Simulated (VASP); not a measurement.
# Si (P6_3/mmc) in VASP: notebook, part 2 of 2

VASP 6.6.1.

## Step 3: Relaxation of shape and atoms at fixed volume, PBE+D3(BJ) (volume scaled by 1.06)

Contents of INCAR:

```
SYSTEM = Si
  ALGO = Normal
  EDIFF = 1E-6
  EDIFFG = -0.01
  ENCUT = 600
  GGA = PE
  IBRION = 2
  ISIF = 4
  ISMEAR = 0
  IVDW = 12
  LASPH = .True.
  LCHARG = .False.
  LREAL = .False.
  LWAVE = .False.
  NELM = 100
  NSW = 50
  PREC = Accurate
  SIGMA = 0.1
```

Contents of KPOINTS:

```
k-points
0
Gamma
  18 18 10
  0 0 0
```

Contents of POSCAR:

```
Si
1.0
    2.6887163297      0.0000000000      0.0000000000
   -1.3443581649      2.3284966451      0.0000000000
    0.0000000000      0.0000000000      4.5974254611
Si
2
Direct
    0.3333333333      0.6666666667      0.2500000000
    0.6666666667      0.3333333333      0.7500000000
```

Potentials or basis: VASP PAW PBE potentials, release 64 (Si).

Run with:

```
> cat potpaw_PBE.64/Si/POTCAR > POTCAR
> mpirun -np 1 vasp_std > vasp.out
```

OUTCAR:

```text
SYSTEM = Si
   EDIFF = 1E-6
   EDIFFG = -0.01
   ENCUT = 600
   GGA = PE
   IBRION = 2
   ISIF = 4
   ISMEAR = 0
   IVDW = 12
   LASPH = .True.
   LREAL = .False.
   NELM = 100
   NSW = 50
   PREC = Accurate
 IVDW          = 12

 ion  position               nearest neighbor table
   1  0.333  0.667  0.250-   2 2.77   2 2.77   2 2.77   2 2.77   2 2.77   2 2.77
   2  0.667  0.333  0.750-   1 2.77   1 2.77   1 2.77   1 2.77   1 2.77   1 2.77

  LATTYP: Found a hexagonal cell.
 ALAT       =     2.6887163297
 C/A-ratio  =     1.7098960609

  Lattice vectors:

 A1 = (   2.6887163297,   0.0000000000,   0.0000000000)
 A2 = (  -1.3443581649,   2.3284966451,   0.0000000000)
 A3 = (   0.0000000000,   0.0000000000,   4.5974254611)

Analysis of symmetry for initial positions (statically):
=====================================================================
 Subroutine PRICEL returns:
 Original cell was already a primitive cell.

 Routine SETGRP: Setting up the symmetry group for a
 hexagonal supercell.

 Subroutine GETGRP returns: Found 24 space group operations
 (whereof 12 operations were pure point group operations)
 out of a pool of 24 trial point group operations.

The static configuration has the point symmetry D_3d.
 The point group associated with its full space group is D_6h.

Analysis of symmetry for dynamics (positions and initial velocities):
=====================================================================
 Subroutine PRICEL returns:
 Original cell was already a primitive cell.

 Routine SETGRP: Setting up the symmetry group for a
 hexagonal supercell.

 Subroutine GETGRP returns: Found 24 space group operations
 (whereof 12 operations were pure point group operations)
 out of a pool of 24 trial point group operations.

[... 179 lines left out ...]
      1.34436      0.77617      3.44807        -0.000000      0.000000      0.000000
 -----------------------------------------------------------------------------------
    total drift:                               -0.000000      0.000000     -0.000000

  FREE ENERGIE OF THE ION-ELECTRON SYSTEM (eV)
  ---------------------------------------------------
  free  energy   TOTEN  =       -10.7009263262 eV

  energy  without entropy=      -10.6974804319  energy(sigma->0) =      -10.69920338

--------------------------------------- Ionic step        2  -------------------------------------------

 number of electron       8.0000000 magnetization

 Free energy of the ion-electron system (eV)
  ---------------------------------------------------
  ext. energy  EPLUGINS =         0.00000000
  ---------------------------------------------------
  free energy    TOTEN  =        -9.83913259 eV

  energy without entropy =       -9.83583016  energy(sigma->0) =       -9.83748137

 E-fermi :  10.2247     XC(G=0): -11.2154

 val. band max:       10.2172827061   @ k =   0.3889   0.1667   0.1000
 cond. band min:      10.2520214880   @ k =   0.5000   0.0000   0.0000
 fundamental gap:      0.0347387820
 Fermi energy:        10.2246772158

 k-point     1 :       0.0000    0.0000    0.0000
  band No.  band energies     occupation
      1      -4.2683      2.00000
      2       1.9459      2.00000
      3       3.0621      2.00000
      4      19.2186      0.00000
      5      19.2186      0.00000
      6      20.3584      0.00000
      7      20.5096      0.00000
      8      20.5096      0.00000
[... 243 lines left out ...]
 k-point    24 :       0.3889    0.1111    0.0000
  band No.  band energies     occupation
      1       1.1911      2.00000
      2       4.1322      2.00000
      3       7.3049      2.00000
      4       8.1620      2.00000
      5      10.0916      1.94023
      6      11.1692      0.00000
      7      11.3469      0.00000
      8      16.6138      0.00000

 [... further k-points ...]

------------------------ aborting loop because EDIFF is reached ----------------------------------------

 Edisp (eV)   -0.86184

 E8    (eV) :    -0.3522

  FORCE on cell =-STRESS in cart. coord.  units (eV):
  Direction    XX          YY          ZZ          XY          YZ          ZX
  --------------------------------------------------------------------------------------
  -------------------------------------------------------------------------------------
  Total      -0.92909    -0.92909    -0.90530     0.00000     0.00000     0.00000
  in kB     -51.71714   -51.71714   -50.39276     0.00000     0.00000     0.00000
  external pressure =      -51.28 kB  Pullay stress =        0.00 kB

 VOLUME and BASIS-vectors are now :
 -----------------------------------------------------------------------------
  energy-cutoff  :      600.00
  volume of cell :       28.78
      direct lattice vectors                 reciprocal lattice vectors
     2.687353130  0.000000000  0.000000000     0.372113359  0.214839748  0.000000000
    -1.343676565  2.327316080  0.000000000    -0.000000000  0.429679496  0.000000000
     0.000000000 -0.000000000  4.602090868     0.000000000  0.000000000  0.217292537

 POSITION                                       TOTAL-FORCE (eV/Angst)
 -----------------------------------------------------------------------------------
     -0.00000      1.55154      1.15052        -0.000000      0.000000      0.000000
      1.34368      0.77577      3.45157         0.000000     -0.000000      0.000000
 -----------------------------------------------------------------------------------
    total drift:                               -0.000000      0.000000     -0.000000

  FREE ENERGIE OF THE ION-ELECTRON SYSTEM (eV)
  ---------------------------------------------------
  free  energy   TOTEN  =       -10.7009693431 eV

  energy  without entropy=      -10.6976669097  energy(sigma->0) =      -10.69931813

 reached required accuracy - stopping structural energy minimisation
```

OSZICAR:

```text
N       E                     dE             d eps       ncg     rms          rms(c)
DAV:   1     0.647018471130E+01    0.64702E+01   -0.39352E+03  3552   0.949E+02
DAV:   2    -0.968669638391E+01   -0.16157E+02   -0.15585E+02  5264   0.824E+01
DAV:   3    -0.987902213083E+01   -0.19233E+00   -0.18748E+00  4896   0.105E+01
DAV:   4    -0.987966127620E+01   -0.63915E-03   -0.63902E-03  5120   0.591E-01
DAV:   5    -0.987966238727E+01   -0.11111E-05   -0.11107E-05  4856   0.162E-02    0.381E+00
DAV:   6    -0.985376620109E+01    0.25896E-01   -0.84951E-03  4272   0.571E-01    0.210E+00
DAV:   7    -0.983920924219E+01    0.14557E-01   -0.16017E-02  4352   0.779E-01    0.147E-01
DAV:   8    -0.983910170305E+01    0.10754E-03   -0.14192E-04  5360   0.106E-01    0.202E-02
DAV:   9    -0.983910264436E+01   -0.94131E-06   -0.19496E-06  4528   0.113E-02
   1 F= -.10700926E+02 E0= -.10699203E+02  d E =-.107009E+02
       N       E                     dE             d eps       ncg     rms          rms(c)
DAV:   1    -0.983914959852E+01   -0.47895E-04   -0.12915E-03  4704   0.219E-01    0.213E-02
DAV:   2    -0.983913840940E+01    0.11189E-04   -0.24740E-05  4080   0.409E-02    0.118E-02
DAV:   3    -0.983913255599E+01    0.58534E-05   -0.14583E-05  4560   0.214E-02    0.104E-03
DAV:   4    -0.983913259120E+01   -0.35203E-07   -0.49688E-07  2136   0.584E-03
   2 F= -.10700969E+02 E0= -.10699318E+02  d E =-.430168E-04
```

It took 38 s on 1 thread of AMD EPYC 9R45 (Zen 5), shared host; peak memory 0.17 GiB.

What came out:

| Quantity | Value |
| --- | --- |
| Free energy | -10.7010 eV |
| Energy gained by relaxing | 0.0 meV/atom |
| Ionic steps | 2 |
| Pressure after relaxing | -5.1 GPa |
| Band gap on the k mesh | zero (band 4 reaches 19.22 eV, above the bottom of band 5 at 6.63 eV) |
| Dispersion energy per atom | -0.431 eV |

Final structure:
```
CELL_PARAMETERS angstrom
2.68735 0.00000 0.00000
-1.34368 2.32732 0.00000
0.00000 0.00000 4.60209
ATOMIC_POSITIONS crystal
Si 0.33333 0.66667 0.25000
Si 0.66667 0.33333 0.75000
```

Levels at points of the mesh, in eV from the Fermi level:
```tsv
k point	band 1	band 2	band 3	band 4	band 5	band 6	band 7	band 8
(0.00, 0.00, 0.00)	-14.49	-8.28	-7.16	8.99	8.99	10.13	10.28	10.28
(0.50, 0.00, 0.00)	-8.17	-7.58	-2.01	-1.63	-1.54	0.03	3.81	5.98
(0.00, 0.00, 0.50)	-12.79	-12.79	0.41	0.41	10.27	10.27	10.27	10.27
(0.50, 0.00, 0.50)	-6.51	-6.51	-5.94	-5.94	5.28	5.28	5.54	5.54
```

Caveat: pairwise dispersion overbinds metals, which lowers pressure and volume.

## Step 4: Relaxation of shape and atoms at fixed volume, PBE+D3(BJ) (volume scaled by 1.10)

Contents of INCAR:

```
SYSTEM = Si
  PREC = Accurate
  ENCUT = 600
  EDIFF = 1E-6
  ISMEAR = 0
  SIGMA = 0.1
  LREAL = .False.
  LASPH = .True.
  NELM = 60
  ALGO = Normal
  ISIF = 4
  LWAVE = .False.
  LCHARG = .False.
  GGA = PE
  IVDW = 12
  IBRION = 2
  NSW = 50
  EDIFFG = -0.01
```

Contents of KPOINTS:

```
regular mesh
0
Gamma
  18 18 10
  0 0 0
```

Contents of POSCAR:

```
Si
1.0
    2.7208136374      0.0000000000      0.0000000000
   -1.3604068187      2.3562937289      0.0000000000
    0.0000000000      0.0000000000      4.6590127054
Si
2
Direct
    0.3333333333      0.6666666667      0.2500000000
    0.6666666667      0.3333333333      0.7500000000
```

Potentials or basis: VASP PAW PBE potentials, release 64 (Si).

Run with:

```
> cat potpaw_PBE.64/Si/POTCAR > POTCAR
> mpirun -np 1 vasp_std > vasp.out
```

OUTCAR:

```text
SYSTEM = Si
   PREC = Accurate
   ENCUT = 600
   EDIFF = 1E-6
   ISMEAR = 0
   LREAL = .False.
   LASPH = .True.
   NELM = 60
   ISIF = 4
   GGA = PE
   IVDW = 12
   IBRION = 2
   NSW = 50
   EDIFFG = -0.01
 IVDW          = 12

 ion  position               nearest neighbor table
   1  0.333  0.667  0.250-   2 2.81   2 2.81   2 2.81   2 2.81   2 2.81   2 2.81
   2  0.667  0.333  0.750-   1 2.81   1 2.81   1 2.81   1 2.81   1 2.81   1 2.81

  LATTYP: Found a hexagonal cell.
 ALAT       =     2.7208136374
 C/A-ratio  =     1.7123600975

  Lattice vectors:

 A1 = (   2.7208136374,   0.0000000000,   0.0000000000)
 A2 = (  -1.3604068187,   2.3562937289,   0.0000000000)
 A3 = (   0.0000000000,   0.0000000000,   4.6590127054)

Analysis of symmetry for initial positions (statically):
=====================================================================
 Subroutine PRICEL returns:
 Original cell was already a primitive cell.

 Routine SETGRP: Setting up the symmetry group for a
 hexagonal supercell.

 Subroutine GETGRP returns: Found 24 space group operations
 (whereof 12 operations were pure point group operations)
 out of a pool of 24 trial point group operations.

The static configuration has the point symmetry D_3d.
 The point group associated with its full space group is D_6h.

Analysis of symmetry for dynamics (positions and initial velocities):
=====================================================================
 Subroutine PRICEL returns:
 Original cell was already a primitive cell.

 Routine SETGRP: Setting up the symmetry group for a
 hexagonal supercell.

 Subroutine GETGRP returns: Found 24 space group operations
 (whereof 12 operations were pure point group operations)
 out of a pool of 24 trial point group operations.

[... 179 lines left out ...]
      1.36041      0.78543      3.49426        -0.000000      0.000000      0.000000
 -----------------------------------------------------------------------------------
    total drift:                               -0.000000      0.000000      0.000000

  FREE ENERGIE OF THE ION-ELECTRON SYSTEM (eV)
  ---------------------------------------------------
  free  energy   TOTEN  =       -10.6571197147 eV

  energy  without entropy=      -10.6537892279  energy(sigma->0) =      -10.65545447

--------------------------------------- Ionic step        2  -------------------------------------------

 number of electron       8.0000000 magnetization

 Free energy of the ion-electron system (eV)
  ---------------------------------------------------
  ext. energy  EPLUGINS =         0.00000000
  ---------------------------------------------------
  free energy    TOTEN  =        -9.82763601 eV

  energy without entropy =       -9.82440337  energy(sigma->0) =       -9.82601969

 E-fermi :   9.7295     XC(G=0): -11.0659

 val. band max:        9.7100545619   @ k =   0.2778   0.2222   0.4000
 cond. band min:       9.7942648389   @ k =   0.2778   0.0000   0.4000
 fundamental gap:      0.0842102769
 Fermi energy:         9.7295100098

 k-point     1 :       0.0000    0.0000    0.0000
  band No.  band energies     occupation
      1      -4.4135      2.00000
      2       1.5601      2.00000
      3       2.8202      2.00000
      4      18.4415      0.00000
      5      18.4415      0.00000
      6      19.4459      0.00000
      7      19.7895      0.00000
      8      19.7895      0.00000
[... 243 lines left out ...]
 k-point    24 :       0.3889    0.1111    0.0000
  band No.  band energies     occupation
      1       0.9122      2.00000
      2       3.8024      2.00000
      3       6.7945      2.00000
      4       7.7898      2.00000
      5       9.5216      1.99672
      6      10.6497      0.00000
      7      10.9239      0.00000
      8      15.8730      0.00000

 [... further k-points ...]

------------------------ aborting loop because EDIFF is reached ----------------------------------------

 Edisp (eV)   -0.82952

 E8    (eV) :    -0.3389

  FORCE on cell =-STRESS in cart. coord.  units (eV):
  Direction    XX          YY          ZZ          XY          YZ          ZX
  --------------------------------------------------------------------------------------
  -------------------------------------------------------------------------------------
  Total      -1.44583    -1.44583    -1.42841    -0.00000    -0.00000     0.00000
  in kB     -77.55405   -77.55405   -76.62013    -0.00000    -0.00000     0.00000
  external pressure =      -77.24 kB  Pullay stress =        0.00 kB

 VOLUME and BASIS-vectors are now :
 -----------------------------------------------------------------------------
  energy-cutoff  :      600.00
  volume of cell :       29.87
      direct lattice vectors                 reciprocal lattice vectors
     2.719545534  0.000000000 -0.000000000     0.367708497  0.212296600  0.000000000
    -1.359772767  2.355195519 -0.000000000    -0.000000000  0.424593199  0.000000000
     0.000000000 -0.000000000  4.663358642     0.000000000  0.000000000  0.214437721

 POSITION                                       TOTAL-FORCE (eV/Angst)
 -----------------------------------------------------------------------------------
     -0.00000      1.57013      1.16584         0.000000     -0.000000      0.000000
      1.35977      0.78507      3.49752        -0.000000      0.000000      0.000000
 -----------------------------------------------------------------------------------
    total drift:                               -0.000000      0.000000      0.000000

  FREE ENERGIE OF THE ION-ELECTRON SYSTEM (eV)
  ---------------------------------------------------
  free  energy   TOTEN  =       -10.6571553749 eV

  energy  without entropy=      -10.6539227255  energy(sigma->0) =      -10.65553905

 reached required accuracy - stopping structural energy minimisation
```

CONTCAR:

```text
Si
   1.00000000000000
     2.7195455343021959    0.0000000000000000   -0.0000000000000000
    -1.3597727671510980    2.3551955194063385   -0.0000000000000000
     0.0000000000000000   -0.0000000000000000    4.6633586417432618
  Si
     2
Direct
     0.3333333332999970    0.6666666667000030    0.2500000000000000
     0.6666666667000030    0.3333333332999970    0.7500000000000000

  0.00000000E+00  0.00000000E+00  0.00000000E+00
  0.00000000E+00  0.00000000E+00  0.00000000E+00
```

It took 39 s on 1 thread of AMD EPYC 9R45 (Zen 5), shared host; peak memory 0.17 GiB.

Results:

```
Free energy                : -10.6572 eV
Energy gained by relaxing  : 0.0 meV/atom
Ionic steps                : 2
Pressure after relaxing    : -7.7 GPa
Band gap on the k mesh     : zero (band 4 reaches 18.44 eV, above the bottom of band 5 at 6.17 eV)
Dispersion energy per atom : -0.415 eV
```

Final structure:
```
Si
1.0
     2.71955    0.00000    0.00000
    -1.35977    2.35520    0.00000
     0.00000    0.00000    4.66336
Si
2
Direct
  0.33333 0.66667 0.25000
  0.66667 0.33333 0.75000
```

Caveat: pairwise dispersion overbinds metals, which lowers pressure and volume.

## Step 5: Overview

```csv
cell,gap on the mesh (eV),pressure (GPa)
"relaxed from a = 2.663, b = 2.663, c = 4.554 Å, angles 90.0, 90.0, 120.0°, 2 atoms",none,-2.8
"relaxed from a = 2.689, b = 2.689, c = 4.597 Å, angles 90.0, 90.0, 120.0°, 2 atoms",none,-5.1
"relaxed from a = 2.721, b = 2.721, c = 4.659 Å, angles 90.0, 90.0, 120.0°, 2 atoms",none,-7.7
```

Alike in all rows: task relaxation of shape and atoms at fixed volume; level PBE+D3(BJ); potentials or basis VASP PAW PBE potentials, release 64 (Si); no spin polarisation; k mesh 18 × 18 × 10; cutoff (eV) 600; smearing gaussian 0.1 eV.

Caveats: pairwise dispersion overbinds metals, which lowers pressure and volume; the relaxation stopped at its first step, so nothing moved (some runs).

Absolute energies hang on the potentials; compare differences alone.
